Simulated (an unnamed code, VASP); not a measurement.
# Cross-check of AlCr2 between VASP and the unnamed code, part 2 of 2

Wanted: the spread between two codes on one cell, functional and k mesh.  The cell comes out of the VASP series on this material, whose earlier steps may have relaxed, scaled or displaced it; both programs get it as it stands.

VASP 6.6.1 and the unnamed code.

So far: The starting structure; the unnamed code: relaxation of cell and atoms, LDA.

**3. VASP: relaxation of cell and atoms, LDA**

Level of this step: LDA, spin-polarised from an antiferromagnetic start; plane waves and PAW (Cr_pv, Al) (VASP).

The same cell, functional (in two slightly different forms), mesh and smearing now go to VASP, with its own data sets and cutoff.

Lines of VASP's logs that name or quote its potential files are left out.

Input file INCAR:

```
SYSTEM = AlCr2
PREC = Accurate
ENCUT = 450
EDIFF = 1E-06
NELM = 100
ISMEAR = 1
SIGMA = 0.15
LREAL = .FALSE.
ALGO = Normal
GGA = CA
NBANDS = 21
ISPIN = 2
MAGMOM = 3 -3 0
LASPH = .TRUE.
LMAXMIX = 4
LORBIT = 11
LWAVE = .FALSE.
LCHARG = .FALSE.
KPAR = 4
IBRION = 2
NSW = 50
ISIF = 3
EDIFFG = -0.006
```

Input file POSCAR:

```
AlCr2
1.0
   -1.4468204372      1.4468204372      4.2487646221
    1.4468204372     -1.4468204372      4.2487646221
    1.4468204372      1.4468204372     -4.2487646221
Cr Al
2 1
Direct
    0.6848721919      0.6848721919      0.0000000000
    0.3151278081      0.3151278081      0.0000000000
    0.0000000000      0.0000000000      0.0000000000
```

Input file KPOINTS:

```
Automatic mesh
0
Gamma
16 16 16
0 0 0
```

Potentials, in the order of the species: Cr_pv and Al (LDA family, release 64).

Started as:

```console
> mpirun -np 4 vasp_std
```

Numbers of over 12 decimals in the logs are rounded to 6 here.

What it wrote:

```text
[banner, memory and clock lines left out]
running    4 mpi-ranks, on    1 nodes
 distrk:  each k-point on    1 cores,    4 groups
 distr:  one band on    1 cores,    1 groups

 POSCAR found type information on POSCAR CrAl
 POSCAR found :  2 types and       3 ions
 LDA part: xc-table for (Slater(with rela. corr.)+CA(PZ))
 , standard interpolation
 POSCAR, INCAR and KPOINTS ok, starting setup
 FFT: planning ... GRIDC
 FFT: planning ... GRID_SOFT
 FFT: planning ... GRID
 WAVECAR not read
 entering main loop
       N       E                     dE             d eps       ncg     rms          rms(c)
DAV:   1     0.252458099638E+03    0.25246E+03   -0.13908E+04 29924   0.127E+03
DAV:   2    -0.185979485948E+02   -0.27106E+03   -0.26282E+03 29596   0.405E+02
DAV:   3    -0.275016191037E+02   -0.89037E+01   -0.87604E+01 33337   0.881E+01
DAV:   4    -0.276462101345E+02   -0.14459E+00   -0.14438E+00 35060   0.104E+01
DAV:   5    -0.276514908095E+02   -0.52807E-02   -0.52236E-02 39827   0.185E+00    0.215E+01
DAV:   6    -0.261123742315E+02    0.15391E+01   -0.21965E+01 32285   0.484E+01    0.706E+00
DAV:   7    -0.258589511315E+02    0.25342E+00   -0.25002E+00 31956   0.158E+01    0.316E+00
DAV:   8    -0.258325314538E+02    0.26420E-01   -0.35448E-01 33536   0.495E+00    0.138E+00
DAV:   9    -0.258349711515E+02   -0.24397E-02   -0.74996E-02 37470   0.216E+00    0.667E-01
DAV:  10    -0.258369615776E+02   -0.19904E-02   -0.25054E-02 38157   0.126E+00    0.336E-01
DAV:  11    -0.258384570797E+02   -0.14955E-02   -0.16666E-02 40267   0.100E+00    0.140E-01
DAV:  12    -0.258387558267E+02   -0.29875E-03   -0.22597E-03 42303   0.372E-01    0.647E-02
DAV:  13    -0.258388202707E+02   -0.64444E-04   -0.47446E-04 45195   0.154E-01    0.379E-02
DAV:  14    -0.258388379445E+02   -0.17674E-04   -0.20483E-04 39769   0.114E-01    0.112E-02
DAV:  15    -0.258388405982E+02   -0.26537E-05   -0.23038E-05 37483   0.379E-02    0.619E-03
DAV:  16    -0.258388410981E+02   -0.49985E-06   -0.32459E-06 21478   0.124E-02
   1 F= -.25838841E+02 E0= -.25838013E+02  d E =-.258388E+02  mag=     0.0000
 curvature:   0.00 expect dE= 0.000E+00 dE for cont linesearch  0.000E+00
 trial: gam= 0.00000 g(F)=  0.462E-07 g(S)=  0.465E-04 ort = 0.000E+00 (trialstep = 0.100E+01)
 search vector abs. value=  0.466E-04
 bond charge predicted
       N       E                     dE             d eps       ncg     rms          rms(c)
DAV:   1    -0.258399313361E+02   -0.10907E-02   -0.18721E-02 30512   0.172E+00    0.272E-01
DAV:   2    -0.258391378394E+02    0.79350E-03   -0.99964E-03 32790   0.989E-01    0.109E-01
DAV:   3    -0.258388558107E+02    0.28203E-03   -0.11947E-03 32114   0.345E-01    0.293E-02
DAV:   4    -0.258388395663E+02    0.16244E-04   -0.49646E-05 32768   0.398E-02    0.946E-03
DAV:   5    -0.258388385696E+02    0.99678E-06   -0.54310E-06 33878   0.215E-02
   2 F= -.25838839E+02 E0= -.25838013E+02  d E =0.252851E-05  mag=     0.0000
 trial-energy change:    0.000003  1 .order    0.000024   -0.000047    0.000094
 step:   0.5547(harm=  0.3313)  dis= 0.00002  next Energy=   -25.838858 (dE=-0.165E-04)
 bond charge predicted
       N       E                     dE             d eps       ncg     rms          rms(c)
DAV:   1    -0.258390729390E+02   -0.23337E-03   -0.36606E-03 31292   0.763E-01    0.122E-01
DAV:   2    -0.258389138845E+02    0.15905E-03   -0.20203E-03 32373   0.444E-01    0.490E-02
DAV:   3    -0.258388569237E+02    0.56961E-04   -0.24485E-04 32847   0.155E-01    0.128E-02
DAV:   4    -0.258388537067E+02    0.32171E-05   -0.96443E-06 31786   0.177E-02    0.421E-03
DAV:   5    -0.258388534907E+02    0.21600E-06   -0.91733E-07 20323   0.935E-03
   3 F= -.25838853E+02 E0= -.25838027E+02  d E =-.123926E-04  mag=     0.0000
 curvature:  -0.15 expect dE=-0.644E-06 dE for cont linesearch -0.210E-06
 trial: gam=-0.08115 g(F)=  0.296E-05 g(S)=  0.142E-05 ort = 0.815E-05 (trialstep = 0.911E+00)
 search vector abs. value=  0.336E-05
 reached required accuracy - stopping structural energy minimisation
```

From OUTCAR (step 3):

```text
ion  position               nearest neighbor table
   1  0.685  0.685  0.000-   2 2.33   2 2.33   2 2.33   2 2.33   3 2.58   3 2.58   3 2.58   3 2.58
                             3 2.68   2 3.14
   2  0.315  0.315  0.000-   1 2.33   1 2.33   1 2.33   1 2.33   3 2.58   3 2.58   3 2.58   3 2.58
                             3 2.68   1 3.14
   3  0.000  0.000  0.000-   1 2.58   1 2.58   2 2.58   1 2.58   2 2.58   2 2.58   1 2.58   2 2.58
                             1 2.68   2 2.68

  LATTYP: Found a body centered tetragonal cell.
 ALAT       =     2.8936408744
 C/A-ratio  =     2.9366219282

 Subroutine GETGRP returns: Found 16 space group operations
 (whereof 16 operations were pure point group operations)

The static configuration has the point symmetry D_4h.

 Found    349 irreducible k-points:

   k-points           NKPTS =    349   k-points in BZ     NKDIM =    349   number of bands    NBANDS=     21

   dimension x,y,z NGX =    36 NGY =   36 NGZ =   36
   dimension x,y,z NGXF=    72 NGYF=   72 NGZF=   72

   ENCUT  =  450.0 eV  33.07 Ry    5.75 a.u.   8.16  8.16  8.16*2*pi/ulx,y,z

   NELECT =      27.0000    total number of electrons

 k-points in reciprocal lattice and weights: Automatic mesh
   0.00000000  0.00000000  0.00000000       0.000
   0.06250000  0.00000000 -0.00000000       0.002
   0.12500000  0.00000000 -0.00000000       0.002
   0.18750000  0.00000000 -0.00000000       0.002
   0.25000000  0.00000000 -0.00000000       0.002
   0.31250000  0.00000000 -0.00000000       0.002
   0.37500000  0.00000000 -0.00000000       0.002
   0.43750000  0.00000000 -0.00000000       0.002
   0.50000000  0.00000000 -0.00000000       0.001
[...]
-0.43750000 -0.43750000  0.43750000       0.000
   0.50000000  0.50000000  0.50000000       0.000

 average (electrostatic) potential at core
       1 -66.2452       2 -66.2452       3 -67.0019

 E-fermi :  10.4841

 spin component 1
 k-point     1 :       0.0000    0.0000    0.0000
  band No.  band energies     occupation
    ...
      9       6.9122      1.00000
     10       8.2283      1.00000
     11       9.7486      1.00000
     12      10.4674      0.59339
     13      10.4674      0.59339
     14      10.6613     -0.03515
     15      10.6613     -0.03515
     16      10.7549     -0.01422
     17      12.9201     -0.00000
     18      13.0900     -0.00000
    ...

 k-point     2 :       0.0625    0.0000   -0.0000
  band No.  band energies     occupation
    ...
      9       6.9516      1.00000
     10       8.2267      1.00000
     11       9.6129      1.00000
     12      10.2402      1.02188
     13      10.4198      0.82814
     14      10.4927      0.45151
     15      10.8279     -0.00279
     16      11.1461     -0.00000
     17      12.9094     -0.00000
     18      13.0597     -0.00000
    ...

 k-point     3 :       0.1250    0.0000   -0.0000
  band No.  band energies     occupation
    ...
      9       7.0772      1.00000
     10       8.1976      1.00000
     11       9.3551      1.00000
     12       9.8160      1.00000
     13      10.2908      1.03489
     14      10.5541      0.14878
     15      11.1629     -0.00000
     16      11.5045     -0.00000
     17      12.8658     -0.00000
     18      12.9851     -0.00000
    ...

 k-point     4 :       0.1875    0.0000   -0.0000
  band No.  band energies     occupation
    ...
      9       7.2707      1.00000
     10       8.0900      1.00000
     11       9.1061      1.00000
     12       9.4940      1.00000
     13      10.0884      1.00061
     14      10.6538     -0.03395
     15      11.5265     -0.00000
     16      11.7635     -0.00000
     17      12.7683     -0.00000
     18      12.9007     -0.00000
    ...

 k-point     5 :       0.2500    0.0000   -0.0000
  band No.  band energies     occupation
    ...
      9       7.3793      1.00000
     10       7.9701      1.00000
     11       8.9089      1.00000
     12       9.3040      1.00000
     13       9.8321      1.00000
     14      10.7865     -0.00758
     15      11.8624     -0.00000
     16      11.9350     -0.00000
     17      12.6122     -0.00000
     18      12.8355     -0.00000
    ...

 k-point     6 :       0.3125    0.0000   -0.0000
  band No.  band energies     occupation
    ...
      9       7.1563      1.00000
     10       8.0450      1.00000
     11       8.7807      1.00000
     12       9.2203      1.00000
     13       9.5520      1.00000
     14      10.9433     -0.00007
     15      12.0453     -0.00000
     16      12.1387     -0.00000
     17      12.4168     -0.00000
     18      12.8012     -0.00000
    ...

  Total       -0.0036923     -0.0036923     -0.0078033      0.0000000      0.0000000     -0.0000000
  in kB       -0.1664227     -0.1664227     -0.3517190      0.0000000      0.0000000     -0.0000000
  external PRESSURE =      -0.2281881 kB  Pullay stress =       0.0000000 kB

  energy-cutoff  :      450.00
  volume of cell :       35.55
      direct lattice vectors                 reciprocal lattice vectors
    -1.446442478  1.446442478  4.247464536     0.000000000  0.345675689  0.117717287
     1.446442478 -1.446442478  4.247464536     0.345675689  0.000000000  0.117717287
     1.446442478  1.446442478 -4.247464536     0.345675689  0.345675689  0.000000000

 POSITION                                       TOTAL-FORCE (eV/Angst)
 -----------------------------------------------------------------------------------
      0.00000      0.00000      5.81792        -0.000000     -0.000000     -0.005535
      0.00000      0.00000      2.67701        -0.000000     -0.000000      0.005535
      0.00000      0.00000      0.00000         0.000000      0.000000      0.000000
 -----------------------------------------------------------------------------------
    total drift:                               -0.000000     -0.000000      0.000000

  FREE ENERGIE OF THE ION-ELECTRON SYSTEM (eV)
  ---------------------------------------------------
  free  energy   TOTEN  =       -25.8388534907 eV

  energy  without entropy=      -25.8363733953  energy(sigma->0) =      -25.83802679

 reached required accuracy - stopping structural energy minimisation

 total charge
# of ion       s       p       d       tot
------------------------------------------
    1        0.407   6.386   4.400  11.193
    2        0.407   6.386   4.400  11.193
    3        0.419   0.459   0.000   0.878
--------------------------------------------------
tot          1.233  13.231   8.800  23.264

 magnetization (x)
# of ion       s       p       d       tot
------------------------------------------
    1       -0.000   0.000   0.000   0.000
    2        0.000  -0.000  -0.000  -0.000
    3        0.000   0.000   0.000   0.000
--------------------------------------------------
tot          0.000   0.000   0.000   0.000

[... 1 further part left out ...]
```

The moments of the start collapse, so the state is non-magnetic; other starts or orders were not tried. The run keeps the 16 symmetry operations of its start, so it cannot find a distortion of lower symmetry.

**4. Side by side**

Known differences besides the PAW data sets themselves: the two LDA forms differ slightly; both relaxations stop at a tolerance, which leaves soft axes loose, and VASP keeps its plane-wave basis; the data sets hold 31 valence electrons in the unnamed code (default PAW (the set named soft_2) files) and 27 in VASP; the cutoff is 420 eV in the unnamed code and 450 eV in VASP; the unnamed code makes its cores anew for this functional, VASP keeps those of its LDA data sets; the unnamed code adds a Pulay correction to the stress that steers its cell, VASP none. Total energies have different zeros and are not compared.

Compared:

```
                                         quantity  unnamed  VASP  difference
                                      volume (Å³)   35.59  35.55     +0.13 %
edge a after relaxation, in the typed setting (Å)   4.716  4.714     +0.04 %
```

The walks stopped with 0.00 GPa left in the unnamed code and -0.02 GPa in VASP; each walk ends within a tolerance, so the volume difference is uncertain by about these residues over the bulk modulus, most in soft cells.

**5. The unnamed code: relaxation of cell and atoms, PBE**

The relaxed volume is the usual yardstick between codes: its relative difference is about their pressure difference at one cell divided by the bulk modulus. The cell compared in this pair holds 38.16 Å³, against 35.58 Å³ for the pair before.

Input file input.yaml:

```yaml
crystal:
  lattice:
    - [-1.4798994202, 1.4798994202, 4.3555464444]
    - [1.4798994202, -1.4798994202, 4.3555464444]
    - [1.4798994202, 1.4798994202, -4.3555464444]
  atoms:
    - { symbol: Cr, position: [0.68450727, 0.68450727, 0.0], spin: 3.0 }
    - { symbol: Cr, position: [0.31549273, 0.31549273, 0.0], spin: -3.0 }
    - { symbol: Al, position: [0.0, 0.0, 0.0] }
hamiltonian:
  xc: pbe
  pseudopotentials: { kind: paw }
magnetization:
  spin_polarized: true
kpoints:
  mp_grid: { grid: [16, 16, 16] }
scf:
  occupations: { method: methfessel_paxton, width: 0.15 }
relax:
  f_tol: 0.01
  max_steps: 60
  cell: { stress_tol: 0.05 }
output:
  forces: true
  stress: true
```

Started as:

```console
> dft run input.yaml --threads 4 --pin off --max-ram 9216MiB --backend cpu --events-out ev --progress --plain --runs-dir out
```

What it wrote:

```text
[...]
Crystal: 3 atoms, lattice volume = 38.156 Å³
Basis set: ecut = 420 eV, 715 PW (Γ), FFT grids on a1+a3, a2+a3, a3, exchange–correlation on 40×40×72 points (8 copies of the dense FFT grid, shifted against one another)
Bands: 23, of which v1, the nominal top of the filled ones, is band 16 counted from 1 (15 counted from 0)
[...]
--- Relaxed structure (3 steps of the walk, 3 accepted, 1 SCFs on fresh bases) ---
[...]
cell:  # Å, volume = 37.7670 Å³
    - [-1.477712, 1.477712, 4.323870]
    - [1.477712, -1.477712, 4.323870]
    - [1.477712, 1.477712, -4.323870]
  atoms:
    - { symbol: Cr, position: [0.684491, 0.684491, 0] }
    - { symbol: Cr, position: [0.315509, 0.315509, 0] }
    - { symbol: Al, position: [-1.3132728317590753e-7, -1.3132728317590753e-7, 0] }
[key lines of the parts left out:]
SCF converged after 6 iterations
Magnetization: 0.0000 μB (15.5000 up, 15.5000 down)
Free energy (F): -7293.346782 eV
Fermi energy:    15.096468 eV
P = ⅓ Tr σ = 0.0067 GPa (0.067 kbar)
```

The job ended after 3 min (4 threads of Arm Neoverse N1, shared host; peak memory 0.86 GiB).

**6. VASP: relaxation of cell and atoms, PBE**

The same cell, functional, mesh and smearing now go to VASP, with its own data sets and cutoff.

INCAR: that of step 3 with these lines changed.

```diff
@@ -9,3 +9,3 @@
 ALGO = Normal
-GGA = CA
+GGA = PE
 NBANDS = 21
```

Input file POSCAR:

```
AlCr2
1.0
   -1.4798994202      1.4798994202      4.3555464444
    1.4798994202     -1.4798994202      4.3555464444
    1.4798994202      1.4798994202     -4.3555464444
Cr Al
2 1
Direct
    0.6845072700      0.6845072700      0.0000000000
    0.3154927300      0.3154927300      0.0000000000
    0.0000000000      0.0000000000      0.0000000000
```

KPOINTS is that of step 3.

The projector-augmented-wave data sets are Cr_pv and Al (PBE family, release 64).

Started as:

```console
> mpirun -np 4 vasp_std
```

What it wrote:

```text
[banner, memory and clock lines left out]
running    4 mpi-ranks, on    1 nodes
[...]
LDA part: xc-table for (Slater+PW92), standard interpolation
 POSCAR, INCAR and KPOINTS ok, starting setup
[...]
entering main loop
       N       E                     dE             d eps       ncg     rms          rms(c)
DAV:   1     0.249887474334E+03    0.24989E+03   -0.13857E+04 29916   0.125E+03
DAV:   2    -0.163952618148E+02   -0.26628E+03   -0.25854E+03 29686   0.400E+02
DAV:   3    -0.250413576846E+02   -0.86461E+01   -0.84966E+01 33384   0.860E+01
DAV:   4    -0.251830702029E+02   -0.14171E+00   -0.14161E+00 33852   0.104E+01
[...]
DAV:  22    -0.231563184777E+02   -0.79833E-05   -0.47897E-04 39010   0.164E-01    0.277E-03
DAV:  23    -0.231563213523E+02   -0.28746E-05   -0.36760E-05 34352   0.441E-02    0.346E-03
DAV:  24    -0.231563215047E+02   -0.15243E-06   -0.33547E-06 21206   0.124E-02
   1 F= -.23156322E+02 E0= -.23155347E+02  d E =-.231563E+02  mag=     0.0000
[... from here on, the cycles between the ionic steps are left out ...]
   2 F= -.23153255E+02 E0= -.23152295E+02  d E =0.306685E-02  mag=     0.0000
   3 F= -.23160821E+02 E0= -.23159852E+02  d E =-.449997E-02  mag=     0.0000
   4 F= -.23161053E+02 E0= -.23160068E+02  d E =-.231264E-03  mag=    -0.0000
   5 F= -.23161098E+02 E0= -.23160104E+02  d E =-.276154E-03  mag=     0.0000
   6 F= -.23161096E+02 E0= -.23160101E+02  d E =-.274943E-03  mag=     0.0000
   7 F= -.23161097E+02 E0= -.23160102E+02  d E =-.275740E-03  mag=     0.0000
   8 F= -.23161097E+02 E0= -.23160103E+02  d E =-.275864E-03  mag=     0.0000
   9 F= -.23161100E+02 E0= -.23160102E+02  d E =-.224549E-05  mag=     0.0000
 trial-energy change:   -0.000002  1 .order   -0.000004   -0.000012    0.000005
 step:   0.7092(harm=  0.7092)  dis= 0.00021  next Energy=   -23.161102 (dE=-0.435E-05)
 reached required accuracy - stopping structural energy minimisation
```

Parts of OUTCAR (step 6):

```text
  Total       -0.0120908     -0.0120908     -0.0102451      0.0000000      0.0000000     -0.0000000
  in kB       -0.5145987     -0.5145987     -0.4360409      0.0000000      0.0000000     -0.0000000
  external PRESSURE =      -0.4884128 kB  Pullay stress =       0.0000000 kB

 POSITION                                       TOTAL-FORCE (eV/Angst)
 -----------------------------------------------------------------------------------
      0.00000      0.00000      5.91284         0.000000      0.000000      0.000453
      0.00000      0.00000      2.72593        -0.000000     -0.000000     -0.000453
      0.00000      0.00000      0.00000         0.000000      0.000000     -0.000000
 -----------------------------------------------------------------------------------
    total drift:                               -0.000000      0.000000     -0.000000

  FREE ENERGIE OF THE ION-ELECTRON SYSTEM (eV)
  ---------------------------------------------------
  free  energy   TOTEN  =       -23.1610995856 eV

  energy  without entropy=      -23.1581071018  energy(sigma->0) =      -23.16010209

[... 3 parts as in an earlier step ...]

[... 2 further parts left out ...]
[key lines of the parts left out:]
E-fermi :   9.9705
```

**7. Side by side**

Both answers:

```
                                         quantity  unnamed  VASP  difference
                                      volume (Å³)   37.77  37.64     +0.33 %
edge a after relaxation, in the typed setting (Å)   4.802  4.797     +0.10 %
```

The walks stopped with 0.01 GPa left in the unnamed code and -0.05 GPa in VASP; each walk ends within a tolerance, so the volume difference is uncertain by about these residues over the bulk modulus, most in soft cells.

**8. Outcome**

```
difference in volume (relaxation of cell and atoms, LDA) : 0.13 %
difference in volume (relaxation of cell and atoms, PBE) : 0.33 %
```

In words: The difference in volume is 0.33 % (relaxation of cell and atoms, PBE), within the 1.2 % picked in this series as the mark of a large difference, as far as the stopping tolerances let one tell. How closely two codes agree says nothing of how well the functional describes the real material.

[Lines on the potential files, build, host, timing and source positions are cut from VASP's logs without a mark.]

[Logs are printed without paths, hosts, clocks, repeated set-up lines and the standing remarks that a program may print on its own settings, such as how far it seeks lower states.]

[Hosts, paths, dates, database ids (printed as entryN), source tags and the programs' standing remarks are cut or masked in the printed files.]
